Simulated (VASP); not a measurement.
# SrC2 (Cm) in VASP: a series of runs, part 2 of 2

VASP 6.6.1. Earlier steps stand in the parts before.

## (4) Single point, LDA (atom 2 (C) moved by (+0.450, +0.000) A along y and z)

The input, INCAR:

```
PREC = Accurate
ENCUT = 520
EDIFF = 1E-6
ISMEAR = 0
SIGMA = 0.05
LREAL = False
LASPH = True
NELM = 100
ALGO = Fast
ISIF = 2
LWAVE = False
LCHARG = False
GGA = CA
NBANDS = 16
```

The input, KPOINTS:

```
Automatic mesh
0
Gamma
  9 9 9
```

The input, POSCAR:

```
SrC2
1.0
    2.5173255999      1.4533786128      2.3066623887
   -2.5173255999      1.4533786128      2.3066623887
    0.0000000000     -2.9067572255      2.3066623887
Sr C
1 2
Direct
    0.0000000000      0.0000000000      0.0000000000
    0.6431618968      0.6431618968      0.4883502063
    0.4084420000      0.4084420000      0.4084420000
```

Potentials or basis: VASP PAW LDA potentials, release 64 (Sr_sv, C).

Launch:

```sh
$ cat potpaw_LDA.64/Sr_sv/POTCAR potpaw_LDA.64/C/POTCAR > POTCAR
$ mpirun -np 1 vasp_std > vasp.out
```

OUTCAR:

```text
PREC = Accurate
   ENCUT = 520
   EDIFF = 1E-6
   ISMEAR = 0
   LREAL = False
   LASPH = True
   NELM = 100
   ISIF = 2
   GGA = CA

 ion  position               nearest neighbor table
   1  0.000  0.000  0.000-   2 2.51   3 2.83   2 2.86   3 2.95   3 2.95   3 2.95   2 3.20   2 3.20
                             2 3.25   2 3.25   3 3.41   3 3.41   3 3.41
   2  0.643  0.643  0.488-   3 1.34   1 2.51   1 2.86   1 3.20   1 3.20   1 3.25   1 3.25
   3  0.408  0.408  0.408-   2 1.34   1 2.83   1 2.95   1 2.95   1 2.95   1 3.41   1 3.41   1 3.41

  LATTYP: Found a trigonal (rhomboedric) cell.
 ALAT       =     3.7107854887
 COS(alpha) =     0.0795990013

  Lattice vectors:

 A1 = (   2.5173255999,   1.4533786128,   2.3066623887)
 A2 = (  -2.5173255999,   1.4533786128,   2.3066623887)
 A3 = (   0.0000000000,  -2.9067572255,   2.3066623887)

Analysis of symmetry for initial positions (statically):
=====================================================================
 Subroutine PRICEL returns:
 Original cell was already a primitive cell.

 Routine SETGRP: Setting up the symmetry group for a
 trigonal (rhombohedral) supercell.

 Subroutine GETGRP returns: Found  2 space group operations
 (whereof  2 operations were pure point group operations)
 out of a pool of 12 trial point group operations.

The static configuration has the point symmetry C_1h.

Analysis of symmetry for dynamics (positions and initial velocities):
=====================================================================
 Subroutine PRICEL returns:
 Original cell was already a primitive cell.

 Routine SETGRP: Setting up the symmetry group for a
 trigonal (rhombohedral) supercell.

 Subroutine GETGRP returns: Found  2 space group operations
 (whereof  2 operations were pure point group operations)
 out of a pool of 12 trial point group operations.

The dynamic configuration has the point symmetry C_1h.

 Subroutine INISYM returns: Found  2 space group operations
 (whereof  2 operations are pure point group operations),
 and found     1 'primitive' translations

----------------------------------------------------------------------------------------

                                     Primitive cell

  volume of cell :      50.6353

  direct lattice vectors                    reciprocal lattice vectors
     2.517325600  1.453378613  2.306662389     0.198623492  0.114675326  0.144508939
    -2.517325600  1.453378613  2.306662389    -0.198623492  0.114675326  0.144508939
     0.000000000 -2.906757225  2.306662389     0.000000000 -0.229350653  0.144508939

  length of vectors
     3.710785489  3.710785489  3.710785489     0.271080348  0.271080348  0.271080348

  position of ions in fractional coordinates (direct lattice)
     0.000000000  0.000000000  0.000000000
     0.643161897  0.643161897  0.488350206
     0.408442000  0.408442000  0.408442000

  ion indices of the primitive-cell ions
   primitive index   ion index
                 1           1
                 2           2
                 3           3

----------------------------------------------------------------------------------------

 KPOINTS: Automatic mesh

Automatic generation of k-mesh.
 Grid dimensions read from file:
 generate k-points for:    9    9    9

[... 21 lines left out ...]
  0.111111  0.000000 -0.000000      4.000000
 -0.000000 -0.000000  0.111111      2.000000
  0.222222 -0.000000 -0.000000      4.000000
 -0.000000 -0.000000  0.222222      2.000000
  0.333333 -0.000000  0.000000      4.000000
[... 16 lines left out ...]
  0.111111  0.000000 -0.444444      4.000000
 -0.333333  0.111111  0.000000      4.000000
 [... further k-points ...]
   k-points           NKPTS =    205   k-points in BZ     NKDIM =    205   number of bands    NBANDS=     16
   number of dos      NEDOS =    301   number of ions     NIONS =      3
   total plane-waves  NPLWV =  21952
   dimension x,y,z NGX =    28 NGY =   28 NGZ =   28
   dimension x,y,z NGXF=    56 NGYF=   56 NGZF=   56
   ions per type =               1   2
   NGX,Y,Z   is equivalent  to a cutoff of  12.54, 12.54, 12.54 a.u.
   NGXF,Y,Z  is equivalent  to a cutoff of  25.09, 25.09, 25.09 a.u.
 SYSTEM =  unknown system
   PREC   = accura    normal or accurate (medium, high low for compatibility)
   ISTART =      0    job   : 0-new  1-cont  2-samecut
   ICHARG =      2    charge: 1-file 2-atom 10-const
   ISPIN  =      1    spin polarized calculation?
   LNONCOLLINEAR =      F non collinear calculations
   LSORBIT =      F    spin-orbit coupling
   LASPH  =      T    aspherical Exc in radial PAW
   ENCUT  =  520.0 eV  38.22 Ry    6.18 a.u.   6.90  6.90  6.90*2*pi/ulx,y,z
   NELM   =    100;   NELMIN=  2; NELMDL= -5     # of ELM steps
   EDIFF  = 0.1E-05   stopping-criterion for ELM
   LREAL  =      F    real-space projection
   EDIFFG = 0.1E-04   stopping-criterion for IOM
   NSW    =      0    number of steps for IOM
   IBRION =     -1    ionic relax: 0-MD 1-quasi-New 2-CG
   NFREE  =      0    steps in history (QN), initial steepest desc. (CG)
   ISIF   =      2    stress and relaxation
   ISYM   =      2    0-nonsym 1-usesym 2-fastsym
   POTIM  = 0.5000    time-step for ionic-motion
   TEBEG  =    0.0;   TEEND  =   0.0 temperature during run
   PSTRESS=    0.0 pullay stress
   NELECT =      18.0000    total number of electrons
   NUPDOWN=      -1.0000    fix difference up-down
   EMIN   =  10.00;   EMAX   =-10.00  energy-range for DOS
   EFERMI =   0.00;   METHOD = LEGACY
   ISMEAR =     0;   SIGMA  =   0.05  broadening in eV -4-tet -1-fermi 0-gaus
   EFERMI_NEDOS =   21; number of points for ismear=-14 and -15
   IALGO  =     68    algorithm
   IMIX   =      4    mixing-type and parameters
     AMIX     =   0.40;   BMIX     =  1.00
     AMIX_MAG =   1.60;   BMIX_MAG =  1.00
  volume/ion in A,a.u.               =      16.88       113.90
  Fermi-wavevector in a.u.,A,eV,Ry     =   1.159706  2.191526 18.298716  1.344918
  Thomas-Fermi vector in A             =   2.296296
   LORBIT       =      0    0 simple, 1 ext, 2 COOP (PROOUT), +10 PAW based schemes
   GGA     = CA    functional components
   LHFCALC =     F    Hartree Fock is set to
   AEXX    =    0.0000 exact exchange contribution
   IVDW    =     0    specifies the selected vdW correction
   LEPSILON=     F    determine dielectric tensor
   LRPA    =     F    only Hartree local field effects (RPA)
 non-spin polarized calculation
 RMM-DIIS sequential band-by-band and
 Gauss-broadening in eV      SIGMA  =   0.05
  energy-cutoff  :      520.00
  volume of cell :       50.64
 maximum number of plane-waves:      1388
   NGX = 13   NGY = 13   NGZ = 13

 number of electron      17.9999999 magnetization

 Free energy of the ion-electron system (eV)
  ---------------------------------------------------
  ext. energy  EPLUGINS =         0.00000000
  ---------------------------------------------------
  free energy    TOTEN  =       -21.00253261 eV

  energy without entropy =      -21.00253261  energy(sigma->0) =      -21.00253261

 E-fermi :   2.4037     XC(G=0): -10.0042

 val. band max:        2.0983456879   @ k =   0.2222  -0.2222  -0.4444
 cond. band min:       2.8336913187   @ k =   0.0000   0.0000   0.0000
 fundamental gap:      0.7353456308
 Fermi energy:         2.4036945409

 k-point     1 :       0.0000    0.0000    0.0000
  band No.  band energies     occupation
      1     -31.8745      2.00000
      2     -13.9194      2.00000
      3     -13.8762      2.00000
      4     -13.7608      2.00000
      5     -10.4982      2.00000
      6      -0.7846      2.00000
[... 433 lines left out ...]
      3     -13.9172      2.00000
      4     -13.7337      2.00000
      5     -10.0004      2.00000
      6      -2.6179      2.00000
[... 8 lines left out ...]
     15       9.4919      0.00000
     16      10.4363      0.00000

 [... further k-points ...]

------------------------ aborting loop because EDIFF is reached ----------------------------------------

  FORCE on cell =-STRESS in cart. coord.  units (eV):
  Direction    XX          YY          ZZ          XY          YZ          ZX
  --------------------------------------------------------------------------------------
  -------------------------------------------------------------------------------------
  Total       -0.2729514     -1.2099822     -6.9438546      0.0000000     -0.6317592      0.0000000
  in kB       -8.6365937    -38.2856589   -219.7140136      0.0000000    -19.9898112      0.0000000
  external PRESSURE =     -88.8787554 kB  Pullay stress =       0.0000000 kB

 VOLUME and BASIS-vectors are now :
 -----------------------------------------------------------------------------
  energy-cutoff  :      520.00
  volume of cell :       50.64
      direct lattice vectors                 reciprocal lattice vectors
     2.517325600  1.453378613  2.306662389     0.198623492  0.114675326  0.144508939
    -2.517325600  1.453378613  2.306662389    -0.198623492  0.114675326  0.144508939
     0.000000000 -2.906757225  2.306662389     0.000000000 -0.229350653  0.144508939

 POSITION                                       TOTAL-FORCE (eV/Angst)
 -----------------------------------------------------------------------------------
      0.00000      0.00000      0.00000         0.000000      0.708566      0.193935
      0.00000      0.45000      4.09357         0.000000     -2.684712     -4.581195
      0.00000      0.00000      2.82641         0.000000      1.976145      4.387260
 -----------------------------------------------------------------------------------
    total drift:                               -0.000000     -0.002289      0.000365

  FREE ENERGIE OF THE ION-ELECTRON SYSTEM (eV)
  ---------------------------------------------------
  free  energy   TOTEN  =       -21.0025326074 eV

  energy  without entropy=      -21.0025326074  energy(sigma->0) =      -21.00253261
```

OSZICAR:

```text
N       E                     dE             d eps       ncg     rms          rms(c)
DAV:   1     0.588323166932E+02    0.58832E+02   -0.90035E+03  6560   0.105E+03
DAV:   2    -0.198858747632E+02   -0.78718E+02   -0.75347E+02  9168   0.205E+02
DAV:   3    -0.231606913224E+02   -0.32748E+01   -0.32648E+01  9392   0.376E+01
DAV:   4    -0.232380180679E+02   -0.77327E-01   -0.77313E-01  9352   0.505E+00
DAV:   5    -0.232388533886E+02   -0.83532E-03   -0.83532E-03  8904   0.484E-01    0.154E+01
RMM:   6    -0.211791535080E+02    0.20597E+01   -0.26719E+00  6874   0.693E+00    0.109E+01
RMM:   7    -0.210281704174E+02    0.15098E+00   -0.13710E+00  8114   0.541E+00    0.719E+00
RMM:   8    -0.210166667970E+02    0.11504E-01   -0.24891E-01  8338   0.256E+00    0.665E-01
RMM:   9    -0.210016828909E+02    0.14984E-01   -0.39555E-02 10230   0.999E-01    0.771E-01
RMM:  10    -0.210022557112E+02   -0.57282E-03   -0.19081E-02 10957   0.597E-01    0.510E-01
RMM:  11    -0.210024692033E+02   -0.21349E-03   -0.49836E-03 12039   0.289E-01    0.328E-01
RMM:  12    -0.210024767476E+02   -0.75443E-05   -0.13873E-03 11880   0.148E-01    0.609E-02
RMM:  13    -0.210025104745E+02   -0.33727E-04   -0.39859E-04 12123   0.792E-02    0.249E-02
RMM:  14    -0.210025253308E+02   -0.14856E-04   -0.12030E-04 12267   0.516E-02    0.205E-02
RMM:  15    -0.210025295050E+02   -0.41741E-05   -0.51156E-05 11949   0.322E-02    0.683E-03
RMM:  16    -0.210025316633E+02   -0.21584E-05   -0.17644E-05 10756   0.183E-02    0.640E-03
RMM:  17    -0.210025326074E+02   -0.94405E-06   -0.78439E-06 10032   0.121E-02
   1 F= -.21002533E+02 E0= -.21002533E+02  d E =-.983199E-20
```

It took 2.7 min on 1 thread of Intel Xeon Platinum 8259CL at 2.50GHz (Skylake/Cascade Lake), shared host; peak memory 0.27 GiB.

What came out:

```
Free energy            : -21.0025 eV
Pressure               : -8.9 GPa
Largest force          : 5.310 eV/Å
Band gap on the k mesh : 0.74 eV, indirect (least direct gap 1.35 eV)
```

Forces on the atoms (eV/Å):
```
Sr   0.000  0.709  0.194
C    0.000 -2.685 -4.581
C    0.000  1.976  4.387
```

Caveat: an odd mesh through Γ misses points on the zone boundary, where band edges often lie; forces of over 1 eV/Å show positions far from the minimum, so gaps and moduli don't describe the material at rest.

## (5) Summary

| cell | gap on the mesh (eV) | pressure (GPa) | largest force (eV/Å) |
| --- | --- | --- | --- |
| atom 2 (C) moved by (-0.450, +0.000) A along y and z | 1.22 | -9.5 | 5.08 |
| atom 2 (C) moved by (+0.450, -0.450) A along y and z | 1.47 | 64.4 | 71.03 |
| atom 2 (C) moved by (+0.450, +0.000) A along y and z | 0.74 | -8.9 | 5.31 |

Alike in all rows: task single point; level LDA; potentials or basis VASP PAW LDA potentials, release 64 (Sr_sv, C); no spin polarisation; k mesh 9 × 9 × 9; cutoff (eV) 520; smearing gaussian 0.05 eV.

Caveats: an odd mesh through Γ misses points on the zone boundary, where band edges often lie; forces of over 1 eV/Å show positions far from the minimum, so gaps and moduli don't describe the material at rest; the pressure on the cell as given is tens of GPa (some runs); the standard files for N, O and F lose accuracy on very short bonds (some runs).

Total energies depend on the potentials used, so only differences within one code and one set of settings carry meaning.
